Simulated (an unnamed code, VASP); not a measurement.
## MoSe2: VASP beside the unnamed code

Aim: how closely do two programs agree when they are given the same cell, functional and k mesh? The cell is taken from a series of runs on this material, whose earlier steps may have relaxed, scaled, displaced or heated it; both programs get it as it stands.

Calculated with the unnamed code; plane waves, with VASP 6.6.1 beside it; LDA.

### Step 1. The structure

Symmetry: R3m, No. 160, trigonal system. Conventional cell: a = 3.253 Å, b = 3.253 Å, c = 19.030 Å, α = 90.00°, β = 90.00°, γ = 120.00°. Nearest to Mo lie 6 Se at 2.50 Å. Se has 3 Mo at 2.50 Å nearest. Se has 3 Mo at 2.50 Å nearest. Farther neighbours and most contacts between anions are not listed.

### Step 2. The unnamed code: zone-centre phonons, LDA

The unnamed code runs on its default PAW (the set named soft_2) files.

Second derivatives magnify differences that forces hide, and they need a tight electronic threshold.

input.yaml reads:

```yaml
crystal:
  lattice:
    - [1.6266056441, 0.9391213701, 6.3432311287]
    - [-1.6266056441, 0.9391213701, 6.3432311287]
    - [0.0, -1.8782422493, 6.3432312013]
  atoms:
    - { symbol: Mo, position: [0.6668466813, 0.6668466813, 0.6668466813] }
    - { symbol: Se, position: [0.2465075804, 0.2465075804, 0.2465075804] }
    - { symbol: Se, position: [0.4204127382, 0.4204127382, 0.4204127382] }
kpoints:
  mp_grid: { grid: [12, 12, 12] }
hamiltonian:
  xc: lda
scf:
  occupations: { method: fermi_dirac, width: 0.1 }
  n_extra_bands: 9
output:
  eigenvalues: true
phonons:
  method: dfpt
```

Launch:

```bash
> dft run input.yaml --threads 4 --pin off --max-ram 8192MiB --backend cpu --events-out ev --progress --plain --runs-dir out
```

Numbers of over 12 decimals in the logs are rounded to 6 here.

Output:

```text
scf.n_extra_bands = 9 over 23 filled bands (N_el = 46.0): the run solves 32 bands
Engine: dft, aarch64-unknown-linux-gnu
Pseudopotentials: kind: paw
Pseudopotential: Mo, paw, valence charge 14, recommended cutoff 420 eV (normal), Mo.paw
Pseudopotential: Se, paw, valence charge 16, recommended cutoff 420 eV (normal), Se.paw
Functional definition: SPW92
  exchange = slater_x
  correlation = pw_c
Crystal: 3 atoms, lattice volume = 58.139 Å³
Basis set: ecut = 420 eV, 1173 PW (Γ), exchange–correlation on 90×90×90 points (8 copies of the dense FFT grid, shifted against one another)
Bands: 32, of which v1, the nominal top of the filled ones, is band 23 counted from 1 (22 counted from 0)
Symmetry: 6 space group operations
k-points: 476 of 1728 (irreducible under 2 space group operations, time reversal used)
Non-local potential: Mo, projectors of the file, l = 0: 3, l = 1: 2, l = 2: 2, l = 3: 1
Non-local potential: Se, projectors of the file, l = 0: 2, l = 1: 2, l = 2: 3, l = 3: 1
PAW form: soft (Blöchl's): semilocal exchange-correlation on the pseudo side does not see the compensation charge
PAW frozen core: Mo, regenerated for the run's functional, and the local potential with it (the file was generated under x = pbe(κ = 0.804, μ = 0.219515), c = pbe(β = 0.066725))
PAW frozen core: Se, regenerated for the run's functional, and the local potential with it (the file was generated under x = pbe(κ = 0.804, μ = 0.219515), c = pbe(β = 0.066725))
PAW one-centre angular grid: Mo, 590 points (default); XC on 64 Gauss nodes
PAW one-centre angular grid: Se, 590 points (default); XC on 64 Gauss nodes
Initial density: superposition of atomic densities (neutral atoms: chi_scale 0, normalization atom), corrected by the library's trained network
Initial wavefunctions: pseudopotential atomic-orbital guess
Functional: x = slater, c = lda
SCF iter   1: F=—  HF=-15611.559148 eV  |F-HF|=—  |Δ(HF+E_count)|=         —  Δρ=7.81e-3  dr2=2.56e-2  ethr=1.77e-3  ⟨swp⟩=5.3  Hψ=61544  notcnv=0  defer=138
preconditioner: auto → Resta (q_TF=auto, 2.624 Å⁻¹)  ε∞=4.2  [insulator: Δε(μ)=0.783 eV  Ē_g=11.469 eV  σ=0.100 eV  W_gap=0.95  n_scr=22 (ndim 8)  ℏωp=20.7 eV  f_vac=0.030  D(μ)=0.01/eV (n_scr^D=0)  ε∞_Penn≈4.2]
SCF iter   2: F=—  HF=-15611.558599 eV  |F-HF|=—  |Δ(HF+E_count)|=   5.49e-4  Δρ=4.13e-3  dr2=8.48e-3  ethr=5.58e-5  ⟨swp⟩=1.5  Hψ=19354  notcnv=0  defer=391
SCF iter   3: F=—  HF=-15611.558003 eV  |F-HF|=—  |Δ(HF+E_count)|=   5.95e-4  Δρ=2.47e-3  dr2=1.60e-3  ethr=1.84e-5  ⟨swp⟩=1.9  Hψ=15154  notcnv=0  defer=391
SCF iter   4: F=—  HF=-15611.558028 eV  |F-HF|=—  |Δ(HF+E_count)|=   2.50e-5  Δρ=1.05e-3  dr2=2.72e-4  ethr=3.49e-6  ⟨swp⟩=1.0  Hψ=14498  notcnv=0  defer=391
SCF iter   5: F=—  HF=-15611.558028 eV  |F-HF|=—  |Δ(HF+E_count)|=   5.48e-8  Δρ=2.48e-4  dr2=2.43e-5  ethr=5.92e-7  ⟨swp⟩=2.3  Hψ=24831  notcnv=0  defer=391
SCF iter   6: F=—  HF=-15611.558029 eV  |F-HF|=—  |Δ(HF+E_count)|=   5.17e-7  Δρ=3.20e-5  dr2=3.29e-7  ethr=5.28e-8  ⟨swp⟩=1.2  Hψ=14658  notcnv=0  defer=391
SCF iter   7: F=—  HF=-15611.557985 eV  |F-HF|=—  |Δ(HF+E_count)|=   4.41e-5  Δρ=6.06e-6  dr2=2.49e-8  ethr=7.15e-10  ⟨swp⟩=2.0  Hψ=24860  notcnv=0  defer=391
SCF iter   8: F=—  HF=-15611.557985 eV  |F-HF|=—  |Δ(HF+E_count)|=   3.12e-9  Δρ=1.37e-6  dr2=2.38e-9  ethr=5.41e-11  ⟨swp⟩=2.0  Hψ=18205  notcnv=0  defer=391
SCF iter   9: F=—  HF=-15611.557985 eV  |F-HF|=—  |Δ(HF+E_count)|=  4.06e-10  Δρ=5.86e-7  dr2=3.93e-10  ethr=5.17e-12  ⟨swp⟩=2.0  Hψ=24895  notcnv=0  defer=391
SCF iter  10: F=—  HF=-15611.557985 eV  |F-HF|=—  |Δ(HF+E_count)|=  4.18e-11  Δρ=1.71e-7  dr2=1.97e-11  ethr=1.00e-12  ⟨swp⟩=2.0  Hψ=24064  notcnv=0  defer=391
SCF iter  11: F=-15611.557985 eV  HF=-15611.557985 eV  |F-HF|=5.46e-12  |Δ(HF+E_count)|=  1.09e-11  Δρ=8.01e-8  dr2=8.15e-12  ethr=1.00e-12  ⟨swp⟩=9.5  Hψ=75354  notcnv=0
SCF 1 converged in 11 iterations: F = -15611.557985 eV  dr2 = 8.15e-12
  greatest PAW one-centre occupation: 1.000 electrons in one spin orbital (limit 2), on the Se atom at site 1 (counted from 0), in its partial waves of l = 2
DFPT response loops at Γ: preconditioner auto → Kerker (q_TF=auto, 2.624 Å⁻¹) (partly filled bands, converged f_vac=0.028); β = 1.00, the filter's whole step (`scf.mixing.beta` (0.50) is not read by the response loops under this deck's `scf.mixing.preconditioner`; to damp them name `kerker` or `kerker_dos`, under which they read `scf.mixing.beta`, and type it under 1.00, their step now; both keys bind the ground state too); Broyden in place of MSR1
SCF converged after 11 iterations
Free energy (F): -15611.557985 eV
Harris-Foulkes:  -15611.557985 eV  (|F-HF|=5.46e-12)
Internal energy: -15611.557296 eV  (E = F + TS)
E sigma→0 (E₀):  -15611.557640 eV
Entropy (-TS):   -0.000689 eV (-0.230 meV/atom)
Fermi energy:    13.229268 eV
--- Per-component energies (eV) ---
  E_band       = -798.830489
  E_kinetic    = 683.556152
  E_local      = -5750.642098  (includes V_loc(G=0)·N_el)
  E_nonlocal   = -1029.564258
  E_hartree    = 2723.687415
  E_xc         = -391.816071
  E_vxc        = -428.504573  (∫ρ·V_xc dr)
  E_paw        = -6743.730350  (= ΣΔE_a)
  E_vpaw       = 278.950609  (= ΣTr[D̂ρ^β])
  E_aug_tail   = -0.001205  (compensation charges beyond the density's cutoff)
  E_ewald      = -5107.954422
  E_core_change = 4.907541  (= ΣΔE_core)
  E_smearing   = -0.000689  (= −TS)
  E_closure    = 0.000000  (closes the sum)
  Σ components = -15611.557985   (vs F -15611.557985, Δ=0.00e0)
--- Band table (eV; the first three rows and the last of 476) ---
  k-point 0: bands = [... 19 lower, 11.2843, 11.2843, 11.6131, 12.1778, 15.3631, 15.3631, 15.8211, 15.8211, ... 5 higher]
  k-point 1: bands = [... 19 lower, 10.8545, 11.1142, 11.6303, 12.3487, 15.1568, 15.3012, 15.4926, 15.6893, ... 5 higher]
  k-point 2: bands = [... 19 lower, 10.6671, 10.7177, 11.6341, 12.1481, 14.4385, 15.2070, 15.3165, 15.8253, ... 5 higher]
  k-point 475: bands = [... 19 lower, 10.2488, 11.3234, 11.3234, 12.9177, 15.5228, 15.5228, 15.6178, 15.6178, ... 5 higher]
--- Phonons (Γ-DFPT): 6 representative perturbations + reference, on 476 of 1728 k-points (Σ response iterations 19) ---
  k mesh reduced under 2 symmetry operations, with k and −k counted as one. Each operation leaves every solved perturbation unchanged. A smaller set is not used because it would not reduce the number of displacements times k-points to solve
  ASR residual: 1.155e-4 → 0.000e0 eV/Å²; symmetrization residual: 5.585e-5 eV/Å²
  ASR residual per site (eV/Å²): 1.15e-4 2.58e-5 2.08e-5
  Γ frequencies (cm⁻¹): 0.00 0.00 0.00 172.10 172.10 246.91 289.60 289.60 352.98
  non-analytic LO–TO correction: not included (Born effective charges unavailable; polar crystals: no LO–TO splitting at Γ)
```

Elapsed: 3.8 min, on 4 threads of Arm Neoverse V2, shared host; peak memory 2.4 GiB.

[end of part 1 of 2]

[Lines on the potential files, build, host, timing and source positions are cut from VASP's logs without a mark.]

[Logs are printed without paths, hosts, clocks, repeated set-up lines and the standing remarks that a program may print on its own settings, such as how far it seeks lower states.]

[Hosts, paths, dates, database ids (printed as entryN), source tags and the programs' standing remarks are cut or masked in the printed files.]

[VASP runs that did not converge can be left out without a line of their own.]
